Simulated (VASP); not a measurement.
# CaMgCr4: convergence with the SCF solver and precision settings

Aim: find what the SCF solver and precision settings change for CaMgCr4, and what they cost. The series runs use LDA, on a cell relaxed with PBE. The SCF solver tried: ALGO = Normal; ALGO = Fast; ALGO = VeryFast; ALGO = All; ALGO = Damped; AMIX = 0.1, BMIX = 0.01; AMIX = 0.8; IMIX = 1, AMIX = 0.2. The precision settings tried: PREC = Low; PREC = Medium; PREC = Normal; PREC = Single; PREC = Accurate; LREAL = Auto; ADDGRID = .TRUE.; LASPH = .TRUE.. The cell is invented: it takes the structure of a Materials Project entry for CaMgNi4 (space group 216 there), with some of its atoms replaced by other elements, volume scaled by an estimate. It may not be a known or stable phase.

Main program and level: VASP 6.6.1; PBE, spin-polarised from a ferromagnetic start; plane waves and PAW (Cr_pv, Ca_sv, Mg), in the first sound run; inputs show where later runs differ.

## 1. The starting structure

Before any relaxation, the start is as follows. The structure is cubic, space group F-43m (No. 216). Conventional cell: a = 7.300 Å, b = 7.300 Å, c = 7.300 Å, α = 90.00°, β = 90.00°, γ = 90.00°. Nearest to Cr lie 6 Cr at 2.56 to 2.60 Å and 3 Mg at 3.02 Å and 3 Ca at 3.03 Å. Nearest to Ca lie 12 Cr at 3.03 Å and 4 Mg at 3.16 Å. Nearest to Mg lie 12 Cr at 3.02 Å and 4 Ca at 3.16 Å. It derives from CaMgNi4. it takes the structure of a Materials Project entry for CaMgNi4 (space group 216 there), with some of its atoms replaced by other elements, volume scaled by an estimate. Farther neighbours are not listed.

Structure file:

```cif
data_structure
_symmetry_space_group_name_H-M 'P 1'
_symmetry_Int_Tables_number 1
_cell_length_a 5.1615
_cell_length_b 5.1615
_cell_length_c 5.1615
_cell_angle_alpha 60.000
_cell_angle_beta 60.000
_cell_angle_gamma 60.000
_cell_volume 97.24
loop_
_atom_site_label
_atom_site_type_symbol
_atom_site_fract_x
_atom_site_fract_y
_atom_site_fract_z
_atom_site_occupancy
Cr1 Cr 0.62783 0.12406 0.12406 1
Cr2 Cr 0.12406 0.12406 0.12406 1
Cr3 Cr 0.12406 0.12406 0.62783 1
Cr4 Cr 0.12406 0.62783 0.12406 1
Ca5 Ca 0.50000 0.50000 0.50000 1
Mg6 Mg 0.75000 0.75000 0.75000 1
```

## 2. Rough relaxation of the start cell

The start is only an estimate, so a cheap relaxation brings it near a minimum before any careful run. PBE, the usual starting point, adds the gradient of the density.

Contents of INCAR:

```
SYSTEM = CaMgCr4
PREC = Normal
ENCUT = 400
EDIFF = 1E-05
NELM = 60
ISMEAR = -1
SIGMA = 0.05
LREAL = .FALSE.
ALGO = Fast
GGA = PE
NBANDS = 40
ISPIN = 2
MAGMOM = 3 3 3 3 0 0
LMAXMIX = 4
LORBIT = 11
LWAVE = .FALSE.
LCHARG = .FALSE.
KPAR = 2
IBRION = 2
NSW = 40
ISIF = 3
EDIFFG = -0.04
```

Contents of POSCAR:

```
CaMgCr4
1.0
    0.0000000000      3.6497630000      3.6497630000
    3.6497630000      0.0000000000      3.6497630000
    3.6497630000      3.6497630000      0.0000000000
Cr Ca Mg
4 1 1
Direct
    0.6278313700      0.1240562100      0.1240562100
    0.1240562100      0.1240562100      0.1240562100
    0.1240562100      0.1240562100      0.6278313700
    0.1240562100      0.6278313700      0.1240562100
    0.5000000000      0.5000000000      0.5000000000
    0.7500000000      0.7500000000      0.7500000000
```

Contents of KPOINTS:

```
Automatic mesh
0
Gamma
4 4 4
0 0 0
```

The projector-augmented-wave data sets are Cr_pv, Ca_sv and Mg (PBE family, release 64).

On the command line:

```console
> mpirun -np 2 vasp_std
```

The log of the run:

```text
[banner, memory and clock lines left out]
running    2 mpi-ranks, on    1 nodes
 distrk:  each k-point on    1 cores,    2 groups
 distr:  one band on    1 cores,    1 groups

 POSCAR found type information on POSCAR CrCaMg
 POSCAR found :  3 types and       6 ions
 LDA part: xc-table for (Slater+PW92), standard interpolation
 POSCAR, INCAR and KPOINTS ok, starting setup
 FFT: planning ... GRIDC
 FFT: planning ... GRID_SOFT
 FFT: planning ... GRID
 WAVECAR not read
 entering main loop
       N       E                     dE             d eps       ncg     rms          rms(c)
DAV:   1     0.657024258842E+03    0.65702E+03   -0.29416E+04  1312   0.139E+03
DAV:   2    -0.478947360043E+00   -0.65750E+03   -0.64025E+03  1280   0.474E+02
DAV:   3    -0.400306923507E+02   -0.39552E+02   -0.37596E+02  2048   0.117E+02
DAV:   4    -0.422671316998E+02   -0.22364E+01   -0.21806E+01  1896   0.204E+01
DAV:   5    -0.423329105624E+02   -0.65779E-01   -0.65313E-01  1896   0.322E+00    0.304E+01
RMM:   6    -0.403647080968E+02    0.19682E+01   -0.98529E+01  1286   0.586E+01    0.189E+01
RMM:   7    -0.374035672590E+02    0.29611E+01   -0.17030E+01  1280   0.269E+01    0.593E+00
RMM:   8    -0.375559499349E+02   -0.15238E+00   -0.19529E+00  1424   0.430E+00    0.430E+00
RMM:   9    -0.376287745183E+02   -0.72825E-01   -0.54417E-01  1354   0.289E+00    0.234E+00
RMM:  10    -0.376554382106E+02   -0.26664E-01   -0.22482E-01  1458   0.186E+00    0.990E-01
RMM:  11    -0.376637507096E+02   -0.83125E-02   -0.74551E-02  1605   0.897E-01    0.515E-01
RMM:  12    -0.376675200068E+02   -0.37693E-02   -0.24392E-02  1612   0.505E-01    0.319E-01
RMM:  13    -0.376693098652E+02   -0.17899E-02   -0.85281E-03  1664   0.282E-01    0.247E-01
RMM:  14    -0.376700857660E+02   -0.77590E-03   -0.23223E-03  1733   0.149E-01    0.224E-01
RMM:  15    -0.376722539532E+02   -0.21682E-02   -0.54480E-03  1656   0.267E-01    0.151E-01
RMM:  16    -0.376727273712E+02   -0.47342E-03   -0.10489E-03  1607   0.115E-01    0.135E-01
RMM:  17    -0.376730928775E+02   -0.36551E-03   -0.48378E-04  1464   0.864E-02    0.122E-01
RMM:  18    -0.376739902602E+02   -0.89738E-03   -0.85953E-03  1938   0.342E-01    0.955E-02
RMM:  19    -0.376741195164E+02   -0.12926E-03   -0.62301E-04  1390   0.908E-02    0.311E-02
RMM:  20    -0.376741411488E+02   -0.21632E-04   -0.22062E-04  1334   0.422E-02    0.931E-03
RMM:  21    -0.376741466707E+02   -0.55219E-05   -0.58221E-05  1087   0.226E-02
   1 F= -.37674147E+02 E0= -.37630752E+02  d E =-.376741E+02  mag=     0.0113
 curvature:   0.00 expect dE= 0.000E+00 dE for cont linesearch  0.000E+00
 trial: gam= 0.00000 g(F)=  0.390E-03 g(S)=  0.279E+00 ort = 0.000E+00 (trialstep = 0.100E+01)
 search vector abs. value=  0.279E+00
 bond charge predicted
       N       E                     dE             d eps       ncg     rms          rms(c)
DAV:   1    -0.458031986288E+02   -0.81291E+01   -0.13957E+02  1400   0.101E+02    0.242E+01
RMM:   2    -0.396941627170E+02    0.61090E+01   -0.85202E+01  1294   0.559E+01    0.963E+00
RMM:   3    -0.378463865213E+02    0.18478E+01   -0.10466E+01  1286   0.228E+01    0.352E+00
RMM:   4    -0.377112902049E+02    0.13510E+00   -0.92069E-01  1342   0.477E+00    0.163E+00
RMM:   5    -0.377192546873E+02   -0.79645E-02   -0.28672E-01  1512   0.208E+00    0.634E-01
RMM:   6    -0.377251495894E+02   -0.58949E-02   -0.70749E-02  1487   0.140E+00    0.236E-01
RMM:   7    -0.377283876029E+02   -0.32380E-02   -0.32253E-02  1684   0.616E-01    0.162E-01
RMM:   8    -0.377290601274E+02   -0.67252E-03   -0.70110E-03  1766   0.292E-01    0.130E-01
RMM:   9    -0.377293573327E+02   -0.29721E-03   -0.19865E-03  1530   0.185E-01    0.110E-01
RMM:  10    -0.377293524905E+02    0.48422E-05   -0.15131E-03  1404   0.131E-01    0.372E-02
RMM:  11    -0.377294035942E+02   -0.51104E-04   -0.55147E-04  1398   0.672E-02    0.258E-02
RMM:  12    -0.377294308349E+02   -0.27241E-04   -0.27514E-04  1110   0.408E-02    0.153E-02
RMM:  13    -0.377294465065E+02   -0.15672E-04   -0.13694E-04   918   0.299E-02    0.372E-03
RMM:  14    -0.377294565675E+02   -0.10061E-04   -0.91799E-05   889   0.229E-02    0.434E-03
RMM:  15    -0.377294623245E+02   -0.57570E-05   -0.52653E-05   745   0.170E-02
   2 F= -.37729462E+02 E0= -.37694813E+02  d E =-.553157E-01  mag=    -0.0000
 trial-energy change:   -0.055316  1 .order   -0.048040   -0.279440    0.183360
 step:   0.6259(harm=  0.6038)  dis= 0.00078  next Energy=   -37.763380 (dE=-0.892E-01)
 bond charge predicted
       N       E                     dE             d eps       ncg     rms          rms(c)
DAV:   1    -0.389380069906E+02   -0.12086E+01   -0.20667E+01  1480   0.405E+01    0.872E+00
RMM:   2    -0.380994661101E+02    0.83854E+00   -0.13589E+01  1310   0.211E+01    0.392E+00
RMM:   3    -0.377831778905E+02    0.31629E+00   -0.15343E+00  1292   0.848E+00    0.970E-01
RMM:   4    -0.377602061715E+02    0.22972E-01   -0.18924E-01  1303   0.243E+00    0.554E-01
RMM:   5    -0.377624648579E+02   -0.22587E-02   -0.68169E-02  1464   0.111E+00    0.183E-01
RMM:   6    -0.377632340795E+02   -0.76922E-03   -0.14136E-02  1412   0.704E-01    0.124E-01
RMM:   7    -0.377639241229E+02   -0.69004E-03   -0.87833E-03  1575   0.342E-01    0.732E-02
RMM:   8    -0.377640365038E+02   -0.11238E-03   -0.16764E-03  1649   0.142E-01    0.595E-02
RMM:   9    -0.377640870767E+02   -0.50573E-04   -0.45944E-04  1443   0.689E-02    0.867E-02
RMM:  10    -0.377640377022E+02    0.49374E-04   -0.32996E-04  1294   0.930E-02    0.137E-02
RMM:  11    -0.377640455014E+02   -0.77992E-05   -0.10597E-04  1221   0.356E-02    0.127E-02
RMM:  12    -0.377640493936E+02   -0.38922E-05   -0.24799E-05   901   0.198E-02
   3 F= -.37764049E+02 E0= -.37726027E+02  d E =-.899027E-01  mag=    -0.0001
 curvature:  -0.30 expect dE=-0.819E-04 dE for cont linesearch -0.704E-04
 trial: gam= 0.00000 g(F)=  0.312E-04 g(S)=  0.241E-03 ort =-0.809E-02 (trialstep = 0.925E+00)
 search vector abs. value=  0.272E-03
 reached required accuracy - stopping structural energy minimisation
```

It took 83 s on 2 MPI ranks of Intel Xeon Platinum 8488C (Sapphire Rapids), shared host; peak memory 0.37 GiB.

The logs omit lines about the potential files and the build; timing stands in the text.

Parts of OUTCAR (step 2):

```text
ion  position               nearest neighbor table
   1  0.628  0.124  0.124-   2 2.56   3 2.56   4 2.56   4 2.60   3 2.60   2 2.60   6 3.02   6 3.02
                             6 3.02   5 3.03   5 3.03   5 3.03
   2  0.124  0.124  0.124-   1 2.56   3 2.56   4 2.56   1 2.60   4 2.60   3 2.60   6 3.02   6 3.02
                             6 3.02   5 3.03   5 3.03   5 3.03
   3  0.124  0.124  0.628-   1 2.56   2 2.56   4 2.56   4 2.60   1 2.60   2 2.60   6 3.02   6 3.02
                             6 3.02   5 3.03   5 3.03   5 3.03
   4  0.124  0.628  0.124-   1 2.56   2 2.56   3 2.56   1 2.60   3 2.60   2 2.60   6 3.02   6 3.02
                             6 3.02   5 3.03   5 3.03   5 3.03
   5  0.500  0.500  0.500-   2 3.03   3 3.03   4 3.03   1 3.03   2 3.03   3 3.03   1 3.03   2 3.03
                             4 3.03   1 3.03   3 3.03   4 3.03   6 3.16   6 3.16   6 3.16   6 3.16
   6  0.750  0.750  0.750-   3 3.02   2 3.02   1 3.02   4 3.02   1 3.02   4 3.02   4 3.02   2 3.02
                             3 3.02   2 3.02   3 3.02   1 3.02   5 3.16   5 3.16   5 3.16   5 3.16

  LATTYP: Found a face centered cubic cell.
 ALAT       =     7.2995260000

 Subroutine GETGRP returns: Found 24 space group operations
 (whereof 24 operations were pure point group operations)

The static configuration has the point symmetry T_d .

 Found      8 irreducible k-points:

   k-points           NKPTS =      8   k-points in BZ     NKDIM =      8   number of bands    NBANDS=     40

   dimension x,y,z NGX =    28 NGY =   28 NGZ =   28
   dimension x,y,z NGXF=    56 NGYF=   56 NGZF=   56

   ENCUT  =  400.0 eV  29.40 Ry    5.42 a.u.   8.42  8.42  8.42*2*pi/ulx,y,z

   NELECT =      60.0000    total number of electrons

 k-points in reciprocal lattice and weights: Automatic mesh
   0.00000000  0.00000000  0.00000000       0.016
   0.25000000  0.00000000  0.00000000       0.125
   0.50000000  0.00000000  0.00000000       0.062
   0.25000000  0.25000000  0.00000000       0.094
   0.50000000  0.25000000  0.00000000       0.375
  -0.25000000  0.25000000  0.00000000       0.188
   0.50000000  0.50000000  0.00000000       0.047
  -0.25000000  0.50000000  0.25000000       0.094

 average (electrostatic) potential at core
       1 -69.5274       2 -69.5274       3 -69.5274       4 -69.5274       5 -41.1088
       6 -33.6772

 E-fermi :   6.7848

 spin component 1
 k-point     1 :       0.0000    0.0000    0.0000
  band No.  band energies     occupation
    ...
     22       4.8272      1.00000
     23       4.8272      1.00000
     24       4.8272      1.00000
     25       5.4668      1.00000
     26       5.4668      1.00000
     27       7.8268      0.00000
     28       7.8268      0.00000
     29       7.8268      0.00000
     30       7.9493      0.00000
     31       7.9493      0.00000
    ...

 k-point     2 :       0.2500    0.0000    0.0000
  band No.  band energies     occupation
    ...
     23       5.1350      1.00000
     24       5.1350      1.00000
     25       5.6427      1.00000
     26       5.6427      1.00000
     27       6.7465      0.68261
     28       6.9208      0.06178
     29       6.9208      0.06178
     30       7.2257      0.00015
     31       7.3355      0.00002
     32       7.3355      0.00002
    ...

 k-point     3 :       0.5000    0.0000    0.0000
  band No.  band energies     occupation
    ...
     28       6.1587      1.00000
     29       6.3742      0.99973
     30       6.3742      0.99973
     31       6.4347      0.99909
     32       6.4347      0.99909
     33       7.8784      0.00000
     34       7.9645      0.00000
     35       7.9645      0.00000
     36       8.2028      0.00000
     37       8.2028      0.00000
    ...

 k-point     4 :       0.2500    0.2500    0.0000
  band No.  band energies     occupation
    ...
     23       5.2457      1.00000
     24       5.2457      1.00000
     25       5.5024      1.00000
     26       5.7627      1.00000
     27       6.4566      0.99859
     28       6.8583      0.18689
     29       6.9674      0.02529
     30       6.9674      0.02529
     31       7.3430      0.00001
     32       7.5037      0.00000
    ...

 k-point     5 :       0.5000    0.2500    0.0000
  band No.  band energies     occupation
    ...
     27       6.1134      1.00000
     28       6.1224      1.00000
     29       6.2760      0.99996
     30       6.4165      0.99937
     31       6.6867      0.87680
     32       6.8622      0.17537
     33       7.4444      0.00000
     34       7.4638      0.00000
     35       7.9103      0.00000
     36       8.0067      0.00000
    ...

 k-point     6 :      -0.2500    0.2500    0.0000
  band No.  band energies     occupation
    ...
     26       5.7511      1.00000
     27       6.0807      1.00000
     28       6.2113      0.99999
     29       6.2823      0.99996
     30       6.6860      0.87811
     31       6.9394      0.04341
     32       7.0674      0.00349
     33       7.6990      0.00000
     34       7.7121      0.00000
     35       7.8531      0.00000
    ...

  Total        0.0999194      0.0999194      0.0999194      0.0000000     -0.0000000      0.0000000
  in kB        1.7339262      1.7339262      1.7339262      0.0000000     -0.0000000      0.0000000
  external PRESSURE =       1.7339262 kB  Pullay stress =       0.0000000 kB

  energy-cutoff  :      400.00
  volume of cell :       92.33
      direct lattice vectors                 reciprocal lattice vectors
    -0.000000000  3.587291355  3.587291355    -0.139380929  0.139380929  0.139380929
     3.587291355 -0.000000000  3.587291355     0.139380929 -0.139380929  0.139380929
     3.587291355  3.587291355 -0.000000000     0.139380929  0.139380929 -0.139380929

 POSITION                                       TOTAL-FORCE (eV/Angst)
 -----------------------------------------------------------------------------------
      0.88929      2.69800      2.69800        -0.007347      0.007347      0.007347
      0.88929      0.88929      0.88929        -0.007347     -0.007347     -0.007347
      2.69800      2.69800      0.88929         0.007347      0.007347     -0.007347
      2.69800      0.88929      2.69800         0.007347     -0.007347      0.007347
      3.58729      3.58729      3.58729         0.000000      0.000000      0.000000
      5.38094      5.38094      5.38094         0.000000      0.000000      0.000000
 -----------------------------------------------------------------------------------
    total drift:                               -0.000001     -0.000001     -0.000001

  FREE ENERGIE OF THE ION-ELECTRON SYSTEM (eV)
  ---------------------------------------------------
  free  energy   TOTEN  =       -37.7640493936 eV

  energy  without entropy=      -37.6880040432  energy(sigma->0) =      -37.72602672

 reached required accuracy - stopping structural energy minimisation

 total charge
# of ion       s       p       d       tot
------------------------------------------
    1        0.434   6.258   4.192  10.884
    2        0.434   6.258   4.192  10.884
    3        0.434   6.258   4.192  10.884
    4        0.434   6.258   4.192  10.884
    5        2.088   5.878   0.398   8.364
    6        0.205   0.175   0.026   0.406
--------------------------------------------------
tot          4.029  31.087  17.192  52.308

 magnetization (x)
# of ion       s       p       d       tot
------------------------------------------
    1        0.000  -0.000  -0.000  -0.000
    2        0.000  -0.000  -0.000  -0.000
    3        0.000  -0.000  -0.000  -0.000
    4        0.000  -0.000  -0.000  -0.000
    5       -0.000   0.000  -0.000  -0.000
    6        0.000   0.000   0.000   0.000
--------------------------------------------------
tot          0.000  -0.000  -0.000  -0.000

[... 6 further parts left out ...]
```

The moments of the start collapse, so the state is non-magnetic; other starts or orders were not tried. The k-mesh is coarse for a metal. LASPH is off, so gradient terms of the non-spherical density inside the spheres are left out; for open d or f shells this can shift gaps and moments. This relaxation is a rough one on cheap settings, only to bring the start near its minimum. The run keeps the 24 symmetry operations of its start, so it cannot find a distortion of lower symmetry.

Step by step:

```
step  energy less that of the first step (eV)  largest force (eV/Å)  pressure (GPa)  volume (Å³)
   1                                   0.0000                0.0449           -5.60        97.24
   2                                  -0.0553                0.0148            4.00        89.47
   3                                  -0.0899                0.0127            0.17        92.33
```

```
conventional cell, symmetrised  before  after  change
                         a (Å)   7.300  7.175  -1.7 %
                         b (Å)   7.300  7.175  -1.7 %
                         c (Å)   7.300  7.175  -1.7 %
              volume (Å³/atom)   16.21  15.39  -5.0 %
```

Final coordinates:

```
Cr Ca Mg
1.0
     0.00000    3.58729    3.58729
     3.58729    0.00000    3.58729
     3.58729    3.58729    0.00000
Cr Ca Mg
4 1 1
Direct
  0.62815 0.12395 0.12395
  0.12395 0.12395 0.12395
  0.12395 0.12395 0.62815
  0.12395 0.62815 0.12395
  0.50000 0.50000 0.50000
  0.75000 0.75000 0.75000
```

This step gave:

```yaml
electrons: 60
bands: 40
irreducible_k_points: 8
symmetry_operations: 24
free_energy_toten: -37.76 eV
energy_at_zero_smearing: -37.73 eV
fermi_energy: 6.785 eV
pressure: 0.1734 GPa
metallic: yes
scf_cycles_over_all_ionic_steps: 48
```

The spin moment in the PAW sphere vanishes on all atoms.

It ends with a largest force of 0.013 eV/Å and a pressure of 0.17 GPa.

(Part 1 of 5 ends here.)

[Lines on the potential files, build, host, timing and source positions are cut from VASP's logs without a mark.]

[Logs are printed without paths, hosts, clocks, repeated set-up lines and the standing remarks that a program may print on its own settings, such as how far it seeks lower states.]

[Hosts, paths, dates, database ids (printed as entryN), source tags and the programs' standing remarks are cut or masked in the printed files.]

[A measured line is paired with the nearest computed mode of its activity, which favours agreement.]

[In band tables of VASP the shares of atoms and orbitals are scaled to a sum of 1 inside the atoms' spheres.]
